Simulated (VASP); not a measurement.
# LaGa2 (P6/mmm) in VASP: further runs

LaGa2 is run at these levels: PBEsol; tasks: single point, relaxation of cell and atoms.

Everything below comes from runs of VASP 6.6.1. Logs are shortened: lines on timing, memory, paths and dates and some standing lists are left out, and cuts for length are marked.

### Step 1. The cell of the first run

It takes space group P6/mmm (No. 191, hexagonal). Conventional cell: a = 4.220 Å, b = 4.220 Å, c = 4.270 Å, α = 90.00°, β = 90.00°, γ = 120.00°. La (site symmetry 6/mmm) has 12 Ga at 3.24 Å and 8 La at 4.22 to 4.27 Å within 4.3 Å. Ga (site symmetry -6m2) has 3 Ga at 2.44 Å within 3.2 Å.

### Step 2. Single point, PBEsol

Input file INCAR:

```
SYSTEM = LaGa2
PREC = Accurate
ENCUT = 500
EDIFF = 1E-6
ISMEAR = -1
SIGMA = 0.1
LREAL = .False.
LASPH = .True.
NELM = 200
ALGO = Normal
ISIF = 2
LWAVE = .False.
LCHARG = .False.
GGA = PS
NBANDS = 26
GGA_COMPAT = .False.
LMAXMIX = 6
```

Input file KPOINTS:

```
Automatic mesh
0
Gamma
  9 9 8
  0 0 0
```

Input file POSCAR:

```
LaGa2
1.0
    4.2195370596      0.0000000000      0.0000000000
   -2.1097685298      3.6542262858      0.0000000000
    0.0000000000      0.0000000000      4.2697545894
La Ga
1 2
Direct
    0.0000000000      0.0000000000      0.0000000000
    0.3333333333      0.6666666667      0.5000000000
    0.6666666667      0.3333333333      0.5000000000
```

Potentials or basis: VASP PAW PBE potentials, release 64 (La, Ga_d).

Command:

```
$ cat potpaw_PBE.64/La/POTCAR potpaw_PBE.64/Ga_d/POTCAR > POTCAR
$ mpirun -np 1 vasp_std > vasp.out
```

OUTCAR:

```text
SYSTEM = LaGa2
   PREC = Accurate
   ENCUT = 500
   EDIFF = 1E-6
   ISMEAR = -1
   LREAL = .False.
   LASPH = .True.
   NELM = 200
   ISIF = 2
   GGA = PS

 ion  position               nearest neighbor table
   1  0.000  0.000  0.000-   2 3.24   3 3.24   2 3.24   3 3.24   2 3.24   2 3.24   3 3.24   3 3.24
                             3 3.24   3 3.24   2 3.24   2 3.24
   2  0.333  0.667  0.500-   3 2.44   3 2.44   3 2.44   1 3.24   1 3.24   1 3.24   1 3.24   1 3.24
                             1 3.24
   3  0.667  0.333  0.500-   2 2.44   2 2.44   2 2.44   1 3.24   1 3.24   1 3.24   1 3.24   1 3.24
                             1 3.24

  LATTYP: Found a hexagonal cell.
 ALAT       =     4.2195370596
 C/A-ratio  =     1.0119011942

  Lattice vectors:

 A1 = (   4.2195370596,   0.0000000000,   0.0000000000)
 A2 = (  -2.1097685298,   3.6542262858,   0.0000000000)
 A3 = (   0.0000000000,   0.0000000000,   4.2697545894)

Analysis of symmetry for initial positions (statically):
=====================================================================
 Subroutine PRICEL returns:
 Original cell was already a primitive cell.

 Routine SETGRP: Setting up the symmetry group for a
 hexagonal supercell.

 Subroutine GETGRP returns: Found 24 space group operations
 (whereof 24 operations were pure point group operations)
 out of a pool of 24 trial point group operations.

The static configuration has the point symmetry D_6h.

Analysis of symmetry for dynamics (positions and initial velocities):
=====================================================================
 Subroutine PRICEL returns:
 Original cell was already a primitive cell.

 Routine SETGRP: Setting up the symmetry group for a
 hexagonal supercell.

 Subroutine GETGRP returns: Found 24 space group operations
 (whereof 24 operations were pure point group operations)
 out of a pool of 24 trial point group operations.

The dynamic configuration has the point symmetry D_6h.

 Subroutine INISYM returns: Found 24 space group operations
 (whereof 24 operations are pure point group operations),
 and found     1 'primitive' translations

----------------------------------------------------------------------------------------

                                     Primitive cell

  volume of cell :      65.8360

  direct lattice vectors                    reciprocal lattice vectors
     4.219537060  0.000000000  0.000000000     0.236992823  0.136827870  0.000000000
    -2.109768530  3.654226286  0.000000000     0.000000000  0.273655740  0.000000000
     0.000000000  0.000000000  4.269754589     0.000000000  0.000000000  0.234205498

  length of vectors
     4.219537060  4.219537060  4.269754589     0.273655740  0.273655740  0.234205498

  position of ions in fractional coordinates (direct lattice)
     0.000000000  0.000000000  0.000000000
     0.333333333  0.666666667  0.500000000
     0.666666667  0.333333333  0.500000000

  ion indices of the primitive-cell ions
   primitive index   ion index
                 1           1
                 2           2
                 3           3

----------------------------------------------------------------------------------------

 KPOINTS: Automatic mesh

Automatic generation of k-mesh.
 Grid dimensions read from file:
 generate k-points for:    9    9    8

 Generating k-lattice:

  Cartesian coordinates                     Fractional coordinates (reciprocal lattice)
     0.026332536  0.015203097  0.000000000     0.111111111  0.000000000  0.000000000
     0.000000000  0.030406193  0.000000000     0.000000000  0.111111111  0.000000000
     0.000000000  0.000000000  0.029275687     0.000000000  0.000000000  0.125000000

  Length of vectors
     0.030406193  0.030406193  0.029275687

  Shift w.r.t. Gamma in fractional coordinates (k-lattice)
     0.000000000  0.000000000  0.000000000

 Subroutine IBZKPT returns following result:
 ===========================================

 Found     60 irreducible k-points:

 Following reciprocal coordinates:
            Coordinates               Weight
  0.000000  0.000000  0.000000      1.000000
  0.111111  0.000000  0.000000      6.000000
  0.222222  0.000000  0.000000      6.000000
  0.333333  0.000000  0.000000      6.000000
  0.444444  0.000000  0.000000      6.000000
  0.111111  0.111111  0.000000      6.000000
[... 16 lines left out ...]
  0.333333  0.222222  0.125000     24.000000
  0.333333  0.333333  0.125000      4.000000
 [... further k-points ...]
   k-points           NKPTS =     60   k-points in BZ     NKDIM =     60   number of bands    NBANDS=     26
   number of dos      NEDOS =    301   number of ions     NIONS =      3
   total plane-waves  NPLWV =  32768
   dimension x,y,z NGX =    32 NGY =   32 NGZ =   32
   dimension x,y,z NGXF=    64 NGYF=   64 NGZF=   64
   ions per type =               1   2
   NGX,Y,Z   is equivalent  to a cutoff of  12.61, 12.61, 12.46 a.u.
   NGXF,Y,Z  is equivalent  to a cutoff of  25.22, 25.22, 24.92 a.u.
 SYSTEM =  LaGa2
   PREC   = accura    normal or accurate (medium, high low for compatibility)
   ISTART =      0    job   : 0-new  1-cont  2-samecut
   ICHARG =      2    charge: 1-file 2-atom 10-const
   ISPIN  =      1    spin polarized calculation?
   LNONCOLLINEAR =      F non collinear calculations
   LSORBIT =      F    spin-orbit coupling
   LASPH  =      T    aspherical Exc in radial PAW
   ENCUT  =  500.0 eV  36.75 Ry    6.06 a.u.   7.69  7.69  7.78*2*pi/ulx,y,z
   NELM   =    200;   NELMIN=  2; NELMDL= -5     # of ELM steps
   EDIFF  = 0.1E-05   stopping-criterion for ELM
   LREAL  =      F    real-space projection
   EDIFFG = 0.1E-04   stopping-criterion for IOM
   NSW    =      0    number of steps for IOM
   IBRION =     -1    ionic relax: 0-MD 1-quasi-New 2-CG
   NFREE  =      0    steps in history (QN), initial steepest desc. (CG)
   ISIF   =      2    stress and relaxation
   ISYM   =      2    0-nonsym 1-usesym 2-fastsym
   POTIM  = 0.5000    time-step for ionic-motion
   TEBEG  =    0.0;   TEEND  =   0.0 temperature during run
   PSTRESS=    0.0 pullay stress
   NELECT =      37.0000    total number of electrons
   NUPDOWN=      -1.0000    fix difference up-down
   EMIN   =  10.00;   EMAX   =-10.00  energy-range for DOS
   EFERMI =   0.00;   METHOD = LEGACY
   ISMEAR =    -1;   SIGMA  =   0.10  broadening in eV -4-tet -1-fermi 0-gaus
   EFERMI_NEDOS =   21; number of points for ismear=-14 and -15
   IALGO  =     38    algorithm
   IMIX   =      4    mixing-type and parameters
     AMIX     =   0.40;   BMIX     =  1.00
     AMIX_MAG =   1.60;   BMIX_MAG =  1.00
  volume/ion in A,a.u.               =      21.95       148.09
  Fermi-wavevector in a.u.,A,eV,Ry     =   1.350997  2.553014 24.833253  1.825193
  Thomas-Fermi vector in A             =   2.478455
   LORBIT       =      0    0 simple, 1 ext, 2 COOP (PROOUT), +10 PAW based schemes
   GGA     = PS    functional components
   LHFCALC =     F    Hartree Fock is set to
   AEXX    =    0.0000 exact exchange contribution
   IVDW    =     0    specifies the selected vdW correction
   LEPSILON=     F    determine dielectric tensor
   LRPA    =     F    only Hartree local field effects (RPA)
 non-spin polarized calculation
  energy-cutoff  :      500.00
  volume of cell :       65.84
 maximum number of plane-waves:      1702
 NGX is ok and might be reduce to    32
   NGX = 15   NGY = 15   NGZ = 15

 number of electron      37.0000005 magnetization

 Free energy of the ion-electron system (eV)
  ---------------------------------------------------
  ext. energy  EPLUGINS =         0.00000000
  ---------------------------------------------------
  free energy    TOTEN  =       -14.20466065 eV

  energy without entropy =      -14.14773402  energy(sigma->0) =      -14.17619734

 E-fermi :   7.1834     XC(G=0): -10.9658

 val. band max:        7.1768465699   @ k =   0.1111   0.1111   0.0000
 cond. band min:       7.2181082538   @ k =   0.3333   0.3333   0.0000
 fundamental gap:      0.0412616839
 Fermi energy:         7.1833702109

 k-point     1 :       0.0000    0.0000    0.0000
  band No.  band energies     occupation
      1     -24.9502      2.00000
      2      -8.7168      2.00000
      3      -8.5349      2.00000
      4      -8.5349      2.00000
      5      -7.3431      2.00000
      6      -7.2598      2.00000
[... 18 lines left out ...]
     25      10.0623      0.00000
     26      10.4059      0.00000

 k-point     2 :       0.1111    0.0000    0.0000
  band No.  band energies     occupation
      1     -24.9460      2.00000
      2      -8.7163      2.00000
      3      -8.5977      2.00000
      4      -8.5436      2.00000
      5      -7.3441      2.00000
      6      -7.2910      2.00000
[... 18 lines left out ...]
     25      10.0596      0.00000
     26      10.1722      0.00000

 k-point     3 :       0.2222    0.0000    0.0000
  band No.  band energies     occupation
      1     -24.9354      2.00000
      2      -8.7495      2.00000
      3      -8.7160      2.00000
      4      -8.5659      2.00000
      5      -7.3755      2.00000
      6      -7.3490      2.00000
[... 18 lines left out ...]
     25      10.0360      0.00000
     26      10.0767      0.00000

 k-point     4 :       0.3333    0.0000    0.0000
  band No.  band energies     occupation
      1     -24.9233      2.00000
      2      -8.9113      2.00000
      3      -8.7171      2.00000
      4      -8.5916      2.00000
      5      -7.4299      2.00000
      6      -7.3981      2.00000
[... 18 lines left out ...]
     25       9.9876      0.00000
     26      10.1543      0.00000

 k-point     5 :       0.4444    0.0000    0.0000
  band No.  band energies     occupation
      1     -24.9154      2.00000
      2      -9.0117      2.00000
      3      -8.7186      2.00000
      4      -8.6085      2.00000
      5      -7.4642      2.00000
      6      -7.4249      2.00000
[... 18 lines left out ...]
     25       9.9727      0.00000
     26      10.2451      0.00000

 k-point     6 :       0.1111    0.1111    0.0000
  band No.  band energies     occupation
      1     -24.9386      2.00000
      2      -8.7160      2.00000
      3      -8.6991      2.00000
      4      -8.5649      2.00000
      5      -7.3701      2.00000
      6      -7.3130      2.00000
[... 427 lines left out ...]
 k-point    21 :       0.4444    0.1111    0.1250
  band No.  band energies     occupation
      1     -24.9109      2.00000
      2      -8.9898      2.00000
      3      -8.7628      2.00000
      4      -8.6544      2.00000
      5      -7.4937      2.00000
      6      -7.3963      2.00000
[... 18 lines left out ...]
     25       9.9526      0.00000
     26       9.9828      0.00000

 k-point    22 :       0.2222    0.2222    0.1250
  band No.  band energies     occupation
      1     -24.9156      2.00000
      2      -8.9028      2.00000
      3      -8.7640      2.00000
      4      -8.6759      2.00000
      5      -7.4876      2.00000
      6      -7.3523      2.00000
[... 18 lines left out ...]
     25       9.9477      0.00000
     26      10.0303      0.00000

 k-point    23 :       0.3333    0.2222    0.1250
  band No.  band energies     occupation
      1     -24.9096      2.00000
      2      -8.9307      2.00000
      3      -8.7640      2.00000
      4      -8.7385      2.00000
      5      -7.5203      2.00000
      6      -7.3538      2.00000
[... 18 lines left out ...]
     25       9.9523      0.00000
     26       9.9728      0.00000

 k-point    24 :       0.3333    0.3333    0.1250
  band No.  band energies     occupation
      1     -24.9075      2.00000
      2      -8.8515      2.00000
      3      -8.8515      2.00000
      4      -8.7640      2.00000
      5      -7.5364      2.00000
      6      -7.3232      2.00000
[... 18 lines left out ...]
     25       9.9341      0.00000
     26       9.9597      0.00000

 [... further k-points ...]
[... 5 lines left out ...]
  --------------------------------------------------------------------------------------
  -------------------------------------------------------------------------------------
  Total        1.6397196      1.6397196      1.6444569      0.0000000      0.0000000      0.0000000
  in kB       39.9040523     39.9040523     40.0193402      0.0000000      0.0000000      0.0000000
  external PRESSURE =      39.9424816 kB  Pullay stress =       0.0000000 kB

 VOLUME and BASIS-vectors are now :
 -----------------------------------------------------------------------------
  energy-cutoff  :      500.00
  volume of cell :       65.84
      direct lattice vectors                 reciprocal lattice vectors
     4.219537060  0.000000000  0.000000000     0.236992823  0.136827870  0.000000000
    -2.109768530  3.654226286  0.000000000     0.000000000  0.273655740  0.000000000
     0.000000000  0.000000000  4.269754589     0.000000000  0.000000000  0.234205498

 POSITION                                       TOTAL-FORCE (eV/Angst)
 -----------------------------------------------------------------------------------
      0.00000      0.00000      0.00000         0.000000     -0.000000      0.000000
     -0.00000      2.43615      2.13488        -0.000000      0.000000     -0.000000
      2.10977      1.21808      2.13488         0.000000     -0.000000      0.000000
 -----------------------------------------------------------------------------------
    total drift:                                0.000000      0.000000     -0.000000

  FREE ENERGIE OF THE ION-ELECTRON SYSTEM (eV)
  ---------------------------------------------------
  free  energy   TOTEN  =       -14.2046606531 eV

  energy  without entropy=      -14.1477340210  energy(sigma->0) =      -14.17619734
```

Wall time 37 s (1 thread of Intel Xeon 6975P-C (Granite Rapids), shared host); peak memory 0.25 GiB.

What came out:

- Free energy: -14.2047 eV
- Pressure: 4.0 GPa

Levels at points of the mesh, in eV from the Fermi level:
```
           k point  band 17  band 18  band 19  band 20  band 21  band 22
(0.00, 0.00, 0.00)    -0.75    -0.30     0.16     0.65     2.22     2.22
(0.00, 0.00, 0.50)     0.37     0.37     0.97     0.97     1.82     1.82
```

Caveat: the PAW data sets were made with another functional, which shifts forces and pressure a little; spin-orbit coupling is left out, which moves the levels of the heavy elements.

### Step 3. Single point, PBEsol

This run uses another cell than the first one, of 22.48 Å³/atom, 1.024 times its volume.

Input file INCAR:

```
SYSTEM = LaGa2
ALGO = Normal
EDIFF = 1E-6
ENCUT = 500
GGA = PS
GGA_COMPAT = .FALSE.
ISIF = 2
ISMEAR = -1
LASPH = .TRUE.
LCHARG = .FALSE.
LMAXMIX = 6
LREAL = .FALSE.
LWAVE = .FALSE.
NBANDS = 26
NELM = 200
PREC = Accurate
SIGMA = 0.1
```

Input file KPOINTS:

```
k-points
0
G
  9 9 8
  0 0 0
```

Input file POSCAR:

```
LaGa2
1.0
    4.2439445861      0.0000000000      0.0000000000
   -2.1219722931      3.6753638238      0.0000000000
    0.0000000000      0.0000000000      4.3229731664
La Ga
1 2
Direct
    0.0000000000      0.0000000000      0.0000000000
    0.3333333333      0.6666666667      0.5000000000
    0.6666666667      0.3333333333      0.5000000000
```

Potentials or basis: VASP PAW PBE potentials, release 64 (La, Ga_d).

Command:

```
$ cat potpaw_PBE.64/La/POTCAR potpaw_PBE.64/Ga_d/POTCAR > POTCAR
$ mpirun -np 1 vasp_std > vasp.out
```

Wall time 37 s (1 thread of Intel Xeon 6975P-C (Granite Rapids), shared host); peak memory 0.25 GiB.

Results (log left out):

| Property | Result |
| --- | --- |
| Free energy | -14.2343 eV |
| Pressure | 2.0 GPa |

Levels at points of the mesh, in eV from the Fermi level:
| k point | band 16 | band 17 | band 18 | band 19 | band 20 | band 21 | band 22 | band 23 |
| --- | --- | --- | --- | --- | --- | --- | --- | --- |
| (0.00, 0.00, 0.00) | -0.71 | -0.71 | -0.29 | 0.09 | 0.60 | 2.15 | 2.15 | 2.46 |
| (0.00, 0.00, 0.50) | -3.46 | 0.37 | 0.37 | 0.98 | 0.98 | 1.79 | 1.79 | 1.87 |

Caveat: the PAW data sets were made with another functional, which shifts forces and pressure a little; spin-orbit coupling is left out, which moves the levels of the heavy elements.

(Continued in part 2 of 2.)
